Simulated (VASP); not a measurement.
# LuTl3 (Pm-3m) in VASP: notebook

Runs on LuTl3. Level: PBEsol. Tasks: single point.

Everything below comes from runs of VASP 6.6.1. Logs are shortened: lines on timing, memory, paths and dates and some standing lists are left out, and cuts for length are marked.

## Step 1: The cell of the first run

Symmetry: Pm-3m, No. 221, cubic system. Conventional cell: a = 4.445 Å, b = 4.445 Å, c = 4.445 Å, α = 90.00°, β = 90.00°, γ = 90.00°. Lu (site symmetry m-3m) has 12 Tl at 3.14 Å within 4.1 Å. Tl (site symmetry 4/mmm) has 4 Lu at 3.14 Å and 8 Tl at 3.14 Å within 4.1 Å.

## Step 2: Single point, PBEsol

Contents of INCAR:

```
SYSTEM = LuTl3
ALGO     = Normal         ! electronic algorithm
EDIFF    = 1E-6           ! SCF threshold, eV
ENCUT    = 520            ! plane-wave cutoff, eV
GGA      = PS             ! functional
ISIF     = 2              ! what is computed and relaxed
ISMEAR   = 1              ! smearing method
LASPH    = .True.         ! aspherical terms in the spheres
LCHARG   = .True.         ! write CHGCAR
LELF     = .True.         ! ELF
LREAL    = .False.        ! projectors in reciprocal space
LVHAR    = .True.       
LWAVE    = .False.        ! write WAVECAR
NBANDS   = 40             ! bands
NELM     = 60             ! most SCF steps
PREC     = Accurate       ! precision mode
SIGMA    = 0.3            ! smearing width, eV
```

Contents of KPOINTS:

```
k-points
0
Gamma
  5 5 5
  0 0 0
```

Contents of POSCAR:

```
LuTl3
1.0
    4.4445210594      0.0000000000      0.0000000000
    0.0000000000      4.4445210594      0.0000000000
    0.0000000000      0.0000000000      4.4445210594
Lu Tl
1 3
Direct
    0.0000000000      0.0000000000      0.0000000000
    0.0000000000      0.5000000000      0.5000000000
    0.5000000000      0.0000000000      0.5000000000
    0.5000000000      0.5000000000      0.0000000000
```

Potentials or basis: VASP PAW PBE potentials, release 64 (Lu, Tl_d).

Launch:

```
> cat potpaw_PBE.64/Lu/POTCAR potpaw_PBE.64/Tl_d/POTCAR > POTCAR
> mpirun -np 1 vasp_std > vasp.out
```

OUTCAR:

```text
SYSTEM = LuTl3
   EDIFF = 1E-6
   ENCUT = 520
   GGA = PS
   ISIF = 2
   ISMEAR = 1
   LASPH = .True.
   LREAL = .False.
   NELM = 60
   PREC = Accurate

 ion  position               nearest neighbor table
   1  0.000  0.000  0.000-   2 3.14   3 3.14   4 3.14   2 3.14   3 3.14   2 3.14   4 3.14   2 3.14
                             3 3.14   4 3.14   3 3.14   4 3.14
   2  0.000  0.500  0.500-   1 3.14   3 3.14   4 3.14   1 3.14   4 3.14   1 3.14   3 3.14   1 3.14
                             3 3.14   4 3.14   4 3.14   3 3.14
   3  0.500  0.000  0.500-   1 3.14   2 3.14   4 3.14   1 3.14   4 3.14   2 3.14   4 3.14   4 3.14
                             1 3.14   2 3.14   1 3.14   2 3.14
   4  0.500  0.500  0.000-   1 3.14   2 3.14   3 3.14   2 3.14   3 3.14   1 3.14   3 3.14   3 3.14
                             1 3.14   2 3.14   2 3.14   1 3.14

  LATTYP: Found a simple cubic cell.
 ALAT       =     4.4445210594

  Lattice vectors:

 A1 = (   4.4445210594,   0.0000000000,   0.0000000000)
 A2 = (   0.0000000000,   4.4445210594,   0.0000000000)
 A3 = (   0.0000000000,   0.0000000000,   4.4445210594)

Analysis of symmetry for initial positions (statically):
=====================================================================
 Subroutine PRICEL returns:
 Original cell was already a primitive cell.

 Routine SETGRP: Setting up the symmetry group for a
 simple cubic supercell.

 Subroutine GETGRP returns: Found 48 space group operations
 (whereof 48 operations were pure point group operations)
 out of a pool of 48 trial point group operations.

The static configuration has the point symmetry O_h .

Analysis of symmetry for dynamics (positions and initial velocities):
=====================================================================
 Subroutine PRICEL returns:
 Original cell was already a primitive cell.

 Routine SETGRP: Setting up the symmetry group for a
 simple cubic supercell.

 Subroutine GETGRP returns: Found 48 space group operations
 (whereof 48 operations were pure point group operations)
 out of a pool of 48 trial point group operations.

The dynamic configuration has the point symmetry O_h .

 Subroutine INISYM returns: Found 48 space group operations
 (whereof 48 operations are pure point group operations),
 and found     1 'primitive' translations

----------------------------------------------------------------------------------------

                                     Primitive cell

  volume of cell :      87.7960

  direct lattice vectors                    reciprocal lattice vectors
     4.444521059  0.000000000  0.000000000     0.224996121  0.000000000  0.000000000
     0.000000000  4.444521059  0.000000000     0.000000000  0.224996121  0.000000000
     0.000000000  0.000000000  4.444521059     0.000000000  0.000000000  0.224996121

  length of vectors
     4.444521059  4.444521059  4.444521059     0.224996121  0.224996121  0.224996121

  position of ions in fractional coordinates (direct lattice)
     0.000000000  0.000000000  0.000000000
     0.000000000  0.500000000  0.500000000
     0.500000000  0.000000000  0.500000000
     0.500000000  0.500000000  0.000000000

  ion indices of the primitive-cell ions
   primitive index   ion index
                 1           1
                 2           2
                 3           3
                 4           4

----------------------------------------------------------------------------------------

 KPOINTS: k-points

Automatic generation of k-mesh.
 Grid dimensions read from file:
 generate k-points for:    5    5    5

 Generating k-lattice:

  Cartesian coordinates                     Fractional coordinates (reciprocal lattice)
     0.044999224  0.000000000  0.000000000     0.200000000  0.000000000  0.000000000
     0.000000000  0.044999224  0.000000000     0.000000000  0.200000000  0.000000000
     0.000000000  0.000000000  0.044999224     0.000000000  0.000000000  0.200000000

  Length of vectors
     0.044999224  0.044999224  0.044999224

  Shift w.r.t. Gamma in fractional coordinates (k-lattice)
     0.000000000  0.000000000  0.000000000

 Subroutine IBZKPT returns following result:
 ===========================================

 Found     10 irreducible k-points:

 Following reciprocal coordinates:
            Coordinates               Weight
  0.000000  0.000000  0.000000      1.000000
  0.200000  0.000000  0.000000      6.000000
  0.400000  0.000000  0.000000      6.000000
  0.200000  0.200000  0.000000     12.000000
  0.400000  0.200000  0.000000     24.000000
  0.400000  0.400000  0.000000     12.000000
  0.200000  0.200000  0.200000      8.000000
  0.400000  0.200000  0.200000     24.000000
  0.400000  0.400000  0.200000     24.000000
  0.400000  0.400000  0.400000      8.000000
   k-points           NKPTS =     10   k-points in BZ     NKDIM =     10   number of bands    NBANDS=     40
   number of dos      NEDOS =    301   number of ions     NIONS =      4
   total plane-waves  NPLWV =  46656
   dimension x,y,z NGX =    36 NGY =   36 NGZ =   36
   dimension x,y,z NGXF=    72 NGYF=   72 NGZF=   72
   ions per type =               1   3
   NGX,Y,Z   is equivalent  to a cutoff of  13.47, 13.47, 13.47 a.u.
   NGXF,Y,Z  is equivalent  to a cutoff of  26.93, 26.93, 26.93 a.u.
 SYSTEM =  LuTl3
   PREC   = accura    normal or accurate (medium, high low for compatibility)
   ISTART =      0    job   : 0-new  1-cont  2-samecut
   ICHARG =      2    charge: 1-file 2-atom 10-const
   ISPIN  =      1    spin polarized calculation?
   LNONCOLLINEAR =      F non collinear calculations
   LSORBIT =      F    spin-orbit coupling
   LASPH  =      T    aspherical Exc in radial PAW
   ENCUT  =  520.0 eV  38.22 Ry    6.18 a.u.   8.26  8.26  8.26*2*pi/ulx,y,z
   NELM   =     60;   NELMIN=  2; NELMDL= -5     # of ELM steps
   EDIFF  = 0.1E-05   stopping-criterion for ELM
   LREAL  =      F    real-space projection
   EDIFFG = 0.1E-04   stopping-criterion for IOM
   NSW    =      0    number of steps for IOM
   IBRION =     -1    ionic relax: 0-MD 1-quasi-New 2-CG
   NFREE  =      0    steps in history (QN), initial steepest desc. (CG)
   ISIF   =      2    stress and relaxation
   ISYM   =      2    0-nonsym 1-usesym 2-fastsym
   POTIM  = 0.5000    time-step for ionic-motion
   TEBEG  =    0.0;   TEEND  =   0.0 temperature during run
   PSTRESS=    0.0 pullay stress
   NELECT =      64.0000    total number of electrons
   NUPDOWN=      -1.0000    fix difference up-down
   EMIN   =  10.00;   EMAX   =-10.00  energy-range for DOS
   EFERMI =   0.00;   METHOD = LEGACY
   ISMEAR =     1;   SIGMA  =   0.30  broadening in eV -4-tet -1-fermi 0-gaus
   EFERMI_NEDOS =   21; number of points for ismear=-14 and -15
   IALGO  =     38    algorithm
   IMIX   =      4    mixing-type and parameters
     AMIX     =   0.40;   BMIX     =  1.00
     AMIX_MAG =   1.60;   BMIX_MAG =  1.00
  volume/ion in A,a.u.               =      21.95       148.12
  Fermi-wavevector in a.u.,A,eV,Ry     =   1.473363  2.784253 29.535520  2.170799
  Thomas-Fermi vector in A             =   2.588265
   LORBIT       =      0    0 simple, 1 ext, 2 COOP (PROOUT), +10 PAW based schemes
   GGA     = PS    functional components
   LHFCALC =     F    Hartree Fock is set to
   AEXX    =    0.0000 exact exchange contribution
   IVDW    =     0    specifies the selected vdW correction
   LEPSILON=     F    determine dielectric tensor
   LRPA    =     F    only Hartree local field effects (RPA)
 non-spin polarized calculation
 Methfessel and Paxton  Order N= 1 SIGMA  =   0.30
  energy-cutoff  :      520.00
  volume of cell :       87.80
 maximum number of plane-waves:      2393
 NGX is ok and might be reduce to    36
   NGX = 17   NGY = 17   NGZ = 17

 number of electron      63.9999979 magnetization

 Free energy of the ion-electron system (eV)
  ---------------------------------------------------
  ext. energy  EPLUGINS =         0.00000000
  ---------------------------------------------------
  free energy    TOTEN  =       -13.28208181 eV

  energy without entropy =      -13.25384129  energy(sigma->0) =      -13.27266831

 E-fermi :   7.9964     XC(G=0): -11.8955

 val. band max:        7.9794167041   @ k =   0.4000   0.4000   0.2000
 cond. band min:       8.0531243374   @ k =   0.2000   0.2000   0.0000
 fundamental gap:      0.0737076333
 Fermi energy:         7.9963794068

 k-point     1 :       0.0000    0.0000    0.0000
  band No.  band energies     occupation
      1     -48.4061      2.00000
      2     -19.1085      2.00000
      3     -19.1085      2.00000
      4     -19.1085      2.00000
      5      -4.5031      2.00000
      6      -4.3814      2.00000
[... 32 lines left out ...]
     39      12.6663     -0.00000
     40      12.6663     -0.00000

 k-point     2 :       0.2000    0.0000    0.0000
  band No.  band energies     occupation
      1     -48.4060      2.00000
      2     -19.1194      2.00000
      3     -19.1093      2.00000
      4     -19.1093      2.00000
      5      -4.3875      2.00000
      6      -4.3470      2.00000
[... 32 lines left out ...]
     39      13.6542     -0.00000
     40      13.6542     -0.00000

 k-point     3 :       0.4000    0.0000    0.0000
  band No.  band energies     occupation
      1     -48.4058      2.00000
      2     -19.1369      2.00000
      3     -19.1104      2.00000
      4     -19.1104      2.00000
      5      -4.2829      2.00000
      6      -4.1422      2.00000
[... 32 lines left out ...]
     39      13.0033     -0.00000
     40      13.0033     -0.00000

 k-point     4 :       0.2000    0.2000    0.0000
  band No.  band energies     occupation
      1     -48.4059      2.00000
      2     -19.1210      2.00000
      3     -19.1172      2.00000
      4     -19.1099      2.00000
      5      -4.3179      2.00000
      6      -4.2717      2.00000
[... 32 lines left out ...]
     39      13.2979     -0.00000
     40      14.2308      0.00000
[... 170 lines left out ...]
     39      13.8482     -0.00000
     40      14.1644      0.00000

 k-point     9 :       0.4000    0.4000    0.2000
  band No.  band energies     occupation
      1     -48.4056      2.00000
      2     -19.1305      2.00000
      3     -19.1288      2.00000
      4     -19.1172      2.00000
      5      -4.1792      2.00000
      6      -4.0327      2.00000
[... 32 lines left out ...]
     39      13.3126     -0.00000
     40      14.4320      0.00000

 k-point    10 :       0.4000    0.4000    0.4000
  band No.  band energies     occupation
      1     -48.4055      2.00000
      2     -19.1276      2.00000
      3     -19.1255      2.00000
      4     -19.1255      2.00000
      5      -4.2558      2.00000
      6      -4.1649      2.00000
[... 32 lines left out ...]
     39      13.1170     -0.00000
     40      16.9408      0.00000

------------------------ aborting loop because EDIFF is reached ----------------------------------------

  FORCE on cell =-STRESS in cart. coord.  units (eV):
  Direction    XX          YY          ZZ          XY          YZ          ZX
  --------------------------------------------------------------------------------------
  -------------------------------------------------------------------------------------
  Total        6.0732448      6.0732448      6.0732448      0.0000000      0.0000000     -0.0000000
  in kB      110.8297783    110.8297783    110.8297783      0.0000000      0.0000000     -0.0000000
  external PRESSURE =     110.8297783 kB  Pullay stress =       0.0000000 kB

 VOLUME and BASIS-vectors are now :
 -----------------------------------------------------------------------------
  energy-cutoff  :      520.00
  volume of cell :       87.80
      direct lattice vectors                 reciprocal lattice vectors
     4.444521059  0.000000000  0.000000000     0.224996121  0.000000000  0.000000000
     0.000000000  4.444521059  0.000000000     0.000000000  0.224996121  0.000000000
     0.000000000  0.000000000  4.444521059     0.000000000  0.000000000  0.224996121

 POSITION                                       TOTAL-FORCE (eV/Angst)
 -----------------------------------------------------------------------------------
      0.00000      0.00000      0.00000         0.000000      0.000000      0.000000
      0.00000      2.22226      2.22226         0.000000      0.000000      0.000000
      2.22226      0.00000      2.22226         0.000000      0.000000      0.000000
      2.22226      2.22226      0.00000         0.000000      0.000000      0.000000
 -----------------------------------------------------------------------------------
    total drift:                                0.000000      0.000000      0.000000

  FREE ENERGIE OF THE ION-ELECTRON SYSTEM (eV)
  ---------------------------------------------------
  free  energy   TOTEN  =       -13.2820818114 eV

  energy  without entropy=      -13.2538412938  energy(sigma->0) =      -13.27266831
```

Run time: 17 s. Hardware: 1 thread of Intel Xeon 6975P-C (Granite Rapids), shared host; peak memory 0.22 GiB.

Results:

```
Free energy            : -13.2821 eV
Pressure               : 11.1 GPa
Band gap on the k mesh : zero (bands 32 and 33 overlap by 2.17 eV)
```

Levels at points of the mesh, in eV from the Fermi level:
```
           k point  band 28  band 29  band 30  band 31  band 32  band 33  band 34  band 35  band 36  band 37
(0.00, 0.00, 0.00)    -3.49    -3.49    -1.69    -1.69    -1.69     2.97     2.97     2.97     3.32     3.82
```

Caveat: the cell stands under pressure; so wide a smearing shifts energies and pressures; the PAW data sets were made with another functional, which shifts forces and pressure a little; spin-orbit coupling is left out, which moves the levels of the heavy elements.

(Continued in part 2 of 2.)
